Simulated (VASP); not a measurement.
# Si (P6_3/mmc) in VASP: relaxation of the atoms with PBEsol

Aim: the relaxation of the atoms of Si with PBEsol.

Program: VASP 6.6.1. These are calculated values, not measurements. Logs are shortened: lines on timing, memory, paths and dates and some standing lists are left out, and cuts for length are marked.

**1. The cell of the first run**

It takes space group P6_3/mmc (No. 194, hexagonal). Conventional cell: a = 3.799 Å, b = 3.799 Å, c = 6.281 Å, α = 90.00°, β = 90.00°, γ = 120.00°. Within 3.1 Å of Si (site symmetry 3m) lie 4 Si at 2.33 to 2.35 Å.

This isn't the form of Si at room conditions, which is diamond.

**2. Relaxation of the atoms, PBEsol (19.63 Å³/atom)**

INCAR

```
PREC = Accurate
ENCUT = 520
EDIFF = 1E-6
ISMEAR = 0
SIGMA = 0.01
LREAL = False
LASPH = True
NELM = 100
ALGO = Normal
ISIF = 2
LWAVE = False
LCHARG = False
GGA = PS
IBRION = 2
NSW = 100
EDIFFG = -0.002
```

KPOINTS

```
regular mesh
0
Gamma
  10 10 6
```

POSCAR

```
Si
1.0
    3.7992551942      0.0000000000      0.0000000000
   -1.8996275971      3.2902515136      0.0000000000
    0.0000000000      0.0000000000      6.2810052775
Si
4
Direct
    0.3333333333      0.6666666667      0.0630107183
    0.6666666667      0.3333333333      0.5630107183
    0.3333333333      0.6666666667      0.4369892817
    0.6666666667      0.3333333333      0.9369892817
```

Potentials or basis: VASP PAW PBE potentials, release 64 (Si).

Command:

```sh
$ cat potpaw_PBE.64/Si/POTCAR > POTCAR
$ mpirun -np 1 vasp_std > vasp.out
```

OUTCAR:

```text
PREC = Accurate
   ENCUT = 520
   EDIFF = 1E-6
   ISMEAR = 0
   LREAL = False
   LASPH = True
   NELM = 100
   ISIF = 2
   GGA = PS
   IBRION = 2
   NSW = 100
   EDIFFG = -0.002

 ion  position               nearest neighbor table
   1  0.333  0.667  0.063-   4 2.33   4 2.33   4 2.33   3 2.35
   2  0.667  0.333  0.563-   3 2.33   3 2.33   3 2.33   4 2.35
   3  0.333  0.667  0.437-   2 2.33   2 2.33   2 2.33   1 2.35
   4  0.667  0.333  0.937-   1 2.33   1 2.33   1 2.33   2 2.35

  LATTYP: Found a hexagonal cell.
 ALAT       =     3.7992551942
 C/A-ratio  =     1.6532201593

  Lattice vectors:

 A1 = (   3.7992551942,   0.0000000000,   0.0000000000)
 A2 = (  -1.8996275971,   3.2902515136,   0.0000000000)
 A3 = (   0.0000000000,   0.0000000000,   6.2810052775)

Analysis of symmetry for initial positions (statically):
=====================================================================
 Subroutine PRICEL returns:
 Original cell was already a primitive cell.

 Routine SETGRP: Setting up the symmetry group for a
 hexagonal supercell.

 Subroutine GETGRP returns: Found 24 space group operations
 (whereof 12 operations were pure point group operations)
 out of a pool of 24 trial point group operations.

The static configuration has the point symmetry D_3d.
 The point group associated with its full space group is D_6h.

Analysis of symmetry for dynamics (positions and initial velocities):
=====================================================================
 Subroutine PRICEL returns:
 Original cell was already a primitive cell.

 Routine SETGRP: Setting up the symmetry group for a
 hexagonal supercell.

 Subroutine GETGRP returns: Found 24 space group operations
 (whereof 12 operations were pure point group operations)
 out of a pool of 24 trial point group operations.

The dynamic configuration has the point symmetry D_3d.
 The point group associated with its full space group is D_6h.

 Subroutine INISYM returns: Found 24 space group operations
 (whereof 12 operations are pure point group operations),
 and found     1 'primitive' translations

----------------------------------------------------------------------------------------

                                     Primitive cell

  volume of cell :      78.5157

  direct lattice vectors                    reciprocal lattice vectors
     3.799255194  0.000000000  0.000000000     0.263209484  0.151964067  0.000000000
    -1.899627597  3.290251514  0.000000000     0.000000000  0.303928133  0.000000000
     0.000000000  0.000000000  6.281005278     0.000000000  0.000000000  0.159210183

  length of vectors
     3.799255194  3.799255194  6.281005278     0.303928133  0.303928133  0.159210183

  position of ions in fractional coordinates (direct lattice)
     0.333333333  0.666666667  0.063010718
     0.666666667  0.333333333  0.563010718
     0.333333333  0.666666667  0.436989282
     0.666666667  0.333333333  0.936989282

  ion indices of the primitive-cell ions
   primitive index   ion index
                 1           1
                 2           2
                 3           3
                 4           4

----------------------------------------------------------------------------------------

 KPOINTS: regular mesh

Automatic generation of k-mesh.
 Grid dimensions read from file:
 generate k-points for:   10   10    6

 Generating k-lattice:

  Cartesian coordinates                     Fractional coordinates (reciprocal lattice)
     0.026320948  0.015196407  0.000000000     0.100000000  0.000000000  0.000000000
     0.000000000  0.030392813  0.000000000     0.000000000  0.100000000  0.000000000
     0.000000000  0.000000000  0.026535031     0.000000000  0.000000000  0.166666667

  Length of vectors
     0.030392813  0.030392813  0.026535031

  Shift w.r.t. Gamma in fractional coordinates (k-lattice)
     0.000000000  0.000000000  0.000000000

 Subroutine IBZKPT returns following result:
 ===========================================

 Found     56 irreducible k-points:

 Following reciprocal coordinates:
            Coordinates               Weight
  0.000000  0.000000  0.000000      1.000000
  0.100000  0.000000  0.000000      6.000000
  0.200000  0.000000  0.000000      6.000000
  0.300000  0.000000  0.000000      6.000000
  0.400000  0.000000  0.000000      6.000000
  0.500000 -0.000000  0.000000      3.000000
[... 16 lines left out ...]
  0.300000  0.100000  0.166667     24.000000
  0.400000  0.100000  0.166667     24.000000
 [... further k-points ...]
   k-points           NKPTS =     56   k-points in BZ     NKDIM =     56   number of bands    NBANDS=     12
   number of dos      NEDOS =    301   number of ions     NIONS =      4
   total plane-waves  NPLWV =  37632
   dimension x,y,z NGX =    28 NGY =   28 NGZ =   48
   dimension x,y,z NGXF=    56 NGYF=   56 NGZF=   96
   ions per type =               4
   NGX,Y,Z   is equivalent  to a cutoff of  12.25, 12.25, 12.70 a.u.
   NGXF,Y,Z  is equivalent  to a cutoff of  24.50, 24.50, 25.41 a.u.
 SYSTEM =  unknown system
   PREC   = accura    normal or accurate (medium, high low for compatibility)
   ISTART =      0    job   : 0-new  1-cont  2-samecut
   ICHARG =      2    charge: 1-file 2-atom 10-const
   ISPIN  =      1    spin polarized calculation?
   LNONCOLLINEAR =      F non collinear calculations
   LSORBIT =      F    spin-orbit coupling
   LASPH  =      T    aspherical Exc in radial PAW
   ENCUT  =  520.0 eV  38.22 Ry    6.18 a.u.   7.06  7.06 11.68*2*pi/ulx,y,z
   NELM   =    100;   NELMIN=  2; NELMDL= -5     # of ELM steps
   EDIFF  = 0.1E-05   stopping-criterion for ELM
   LREAL  =      F    real-space projection
   EDIFFG = -.2E-02   stopping-criterion for IOM
   NSW    =    100    number of steps for IOM
   IBRION =      2    ionic relax: 0-MD 1-quasi-New 2-CG
   NFREE  =      1    steps in history (QN), initial steepest desc. (CG)
   ISIF   =      2    stress and relaxation
   ISYM   =      2    0-nonsym 1-usesym 2-fastsym
   POTIM  = 0.5000    time-step for ionic-motion
   TEBEG  =    0.0;   TEEND  =   0.0 temperature during run
   PSTRESS=    0.0 pullay stress
   NELECT =      16.0000    total number of electrons
   NUPDOWN=      -1.0000    fix difference up-down
   EMIN   =  10.00;   EMAX   =-10.00  energy-range for DOS
   EFERMI =   0.00;   METHOD = LEGACY
   ISMEAR =     0;   SIGMA  =   0.01  broadening in eV -4-tet -1-fermi 0-gaus
   EFERMI_NEDOS =   21; number of points for ismear=-14 and -15
   IALGO  =     38    algorithm
   IMIX   =      4    mixing-type and parameters
     AMIX     =   0.40;   BMIX     =  1.00
     AMIX_MAG =   1.60;   BMIX_MAG =  1.00
  volume/ion in A,a.u.               =      19.63       132.46
  Fermi-wavevector in a.u.,A,eV,Ry     =   0.963376  1.820517 12.627482  0.928094
  Thomas-Fermi vector in A             =   2.092916
   LORBIT       =      0    0 simple, 1 ext, 2 COOP (PROOUT), +10 PAW based schemes
   GGA     = PS    functional components
   LHFCALC =     F    Hartree Fock is set to
   AEXX    =    0.0000 exact exchange contribution
   IVDW    =     0    specifies the selected vdW correction
   LEPSILON=     F    determine dielectric tensor
   LRPA    =     F    only Hartree local field effects (RPA)
 conjugate gradient relaxation of ions
 non-spin polarized calculation
 Gauss-broadening in eV      SIGMA  =   0.01
  energy-cutoff  :      520.00
  volume of cell :       78.52
 maximum number of plane-waves:      2138
   NGX = 15   NGY = 15   NGZ = 23

--------------------------------------- Ionic step        1  -------------------------------------------

 number of electron      15.9999998 magnetization

 Free energy of the ion-electron system (eV)
  ---------------------------------------------------
  ext. energy  EPLUGINS =         0.00000000
  ---------------------------------------------------
  free energy    TOTEN  =       -22.93680568 eV

  energy without entropy =      -22.93680568  energy(sigma->0) =      -22.93680568

------------------------ aborting loop because EDIFF is reached ----------------------------------------

  FORCE on cell =-STRESS in cart. coord.  units (eV):
  Direction    XX          YY          ZZ          XY          YZ          ZX
  --------------------------------------------------------------------------------------
  -------------------------------------------------------------------------------------
  Total        1.0209570      1.0209570      1.0561334      0.0000000      0.0000000      0.0000000
  in kB       20.8334556     20.8334556     21.5512593      0.0000000      0.0000000      0.0000000
  external PRESSURE =      21.0727235 kB  Pullay stress =       0.0000000 kB

 VOLUME and BASIS-vectors are now :
 -----------------------------------------------------------------------------
  energy-cutoff  :      520.00
  volume of cell :       78.52
      direct lattice vectors                 reciprocal lattice vectors
     3.799255194  0.000000000  0.000000000     0.263209484  0.151964067  0.000000000
    -1.899627597  3.290251514  0.000000000     0.000000000  0.303928133  0.000000000
     0.000000000  0.000000000  6.281005278     0.000000000  0.000000000  0.159210183
[... 39 lines left out ...]
 POSITION                                       TOTAL-FORCE (eV/Angst)
 -----------------------------------------------------------------------------------
     -0.00000      2.19350      0.39607        -0.000000      0.000000     -0.002102
      1.89963      1.09675      3.53657         0.000000     -0.000000     -0.002102
     -0.00000      2.19350      2.74443        -0.000000      0.000000      0.002102
      1.89963      1.09675      5.88493         0.000000     -0.000000      0.002102
 -----------------------------------------------------------------------------------
    total drift:                               -0.000000      0.000000     -0.000000

  FREE ENERGIE OF THE ION-ELECTRON SYSTEM (eV)
  ---------------------------------------------------
  free  energy   TOTEN  =       -22.9368079365 eV

  energy  without entropy=      -22.9368079365  energy(sigma->0) =      -22.93680794

--------------------------------------- Ionic step        3  -------------------------------------------

 number of electron      15.9999998 magnetization

 Free energy of the ion-electron system (eV)
  ---------------------------------------------------
  ext. energy  EPLUGINS =         0.00000000
  ---------------------------------------------------
  free energy    TOTEN  =       -22.93680823 eV

  energy without entropy =      -22.93680823  energy(sigma->0) =      -22.93680823

 E-fermi :   6.3447     XC(G=0):  -9.6246

 val. band max:        6.2644987105   @ k =   0.0000   0.0000   0.0000
 cond. band min:       6.5065007023   @ k =   0.5000  -0.0000   0.0000
 fundamental gap:      0.2420019918
 Fermi energy:         6.3446605993

 k-point     1 :       0.0000    0.0000    0.0000
  band No.  band energies     occupation
      1      -6.1511      2.00000
      2      -3.7872      2.00000
      3      -1.1395      2.00000
      4       4.6959      2.00000
      5       4.6959      2.00000
      6       5.8874      2.00000
      7       6.2645      2.00000
      8       6.2645      2.00000
      9       7.2830      0.00000
     10       8.1916      0.00000
     11       8.1916      0.00000
     12       8.5816      0.00000

 k-point     2 :       0.1000    0.0000    0.0000
  band No.  band energies     occupation
      1      -6.0317      2.00000
      2      -3.6658      2.00000
      3      -1.0708      2.00000
      4       3.7494      2.00000
      5       4.4490      2.00000
      6       5.4212      2.00000
      7       5.7076      2.00000
      8       6.0438      2.00000
      9       7.7018      0.00000
     10       8.5594      0.00000
     11       8.5673      0.00000
     12       8.6985      0.00000
[... 316 lines left out ...]
 k-point    24 :       0.4000    0.1000    0.1667
  band No.  band energies     occupation
      1      -3.8800      2.00000
      2      -2.3016      2.00000
      3      -1.5280      2.00000
      4       0.1388      2.00000
      5       1.7603      2.00000
      6       2.6972      2.00000
      7       3.5897      2.00000
      8       4.0729      2.00000
      9       7.4429      0.00000
     10       8.0975      0.00000
     11       9.1784      0.00000
     12       9.4129      0.00000

 [... further k-points ...]
[... 5 lines left out ...]
  --------------------------------------------------------------------------------------
  -------------------------------------------------------------------------------------
  Total        1.0159223      1.0159223      1.0668839      0.0000000     -0.0000000      0.0000000
  in kB       20.7307184     20.7307184     21.7706309      0.0000000     -0.0000000      0.0000000
  external PRESSURE =      21.0773559 kB  Pullay stress =       0.0000000 kB

 VOLUME and BASIS-vectors are now :
 -----------------------------------------------------------------------------
  energy-cutoff  :      520.00
  volume of cell :       78.52
      direct lattice vectors                 reciprocal lattice vectors
     3.799255194  0.000000000  0.000000000     0.263209484  0.151964067  0.000000000
    -1.899627597  3.290251514  0.000000000     0.000000000  0.303928133  0.000000000
     0.000000000  0.000000000  6.281005278     0.000000000  0.000000000  0.159210183

 POSITION                                       TOTAL-FORCE (eV/Angst)
 -----------------------------------------------------------------------------------
     -0.00000      2.19350      0.39600        -0.000000      0.000000      0.000112
      1.89963      1.09675      3.53650         0.000000      0.000000      0.000112
     -0.00000      2.19350      2.74451        -0.000000      0.000000     -0.000112
      1.89963      1.09675      5.88501         0.000000     -0.000000     -0.000112
 -----------------------------------------------------------------------------------
    total drift:                               -0.000000      0.000000     -0.000000

  FREE ENERGIE OF THE ION-ELECTRON SYSTEM (eV)
  ---------------------------------------------------
  free  energy   TOTEN  =       -22.9368082347 eV

  energy  without entropy=      -22.9368082347  energy(sigma->0) =      -22.93680823

 reached required accuracy - stopping structural energy minimisation
```

It took 75 s on 1 thread of AMD EPYC 7R13, shared host; peak memory 0.17 GiB.

Results:

| Quantity | Value |
| --- | --- |
| Free energy | -22.9368 eV |
| Energy gained by relaxing | 0.0 meV/atom |
| Ionic steps | 3 |
| Pressure after relaxing | 2.1 GPa |
| Band gap on the k mesh | 0.24 eV (least direct gap 1.02 eV) |

Final structure:
```yaml
crystal:
  lattice:
    - [3.79926, 0.00000, 0.00000]
    - [-1.89963, 3.29025, 0.00000]
    - [0.00000, 0.00000, 6.28101]
  atoms:
    - { symbol: Si, position: [0.33333, 0.66667, 0.06305] }
    - { symbol: Si, position: [0.66667, 0.33333, 0.56305] }
    - { symbol: Si, position: [0.33333, 0.66667, 0.43695] }
    - { symbol: Si, position: [0.66667, 0.33333, 0.93695] }
```

Levels at points of the mesh, in eV from the valence-band top:
```csv
k point,band 5,band 6,band 7,band 8,band 9,band 10,band 11,band 12
"(0.00, 0.00, 0.00)",-1.57,-0.38,0.00,0.00,1.02,1.93,1.93,2.32
"(0.50, 0.00, 0.00)",-4.84,-3.16,-3.14,-1.48,0.24,2.30,2.86,3.02
"(0.00, 0.00, 0.50)",-0.96,-0.96,-0.96,-0.96,1.80,1.80,2.92,2.92
"(0.50, 0.00, 0.50)",-2.53,-2.53,-2.50,-2.50,0.81,0.81,1.51,1.51
```

Caveat: the PAW data sets were made with another functional, which shifts forces and pressure a little. A k mesh can miss the band edges.
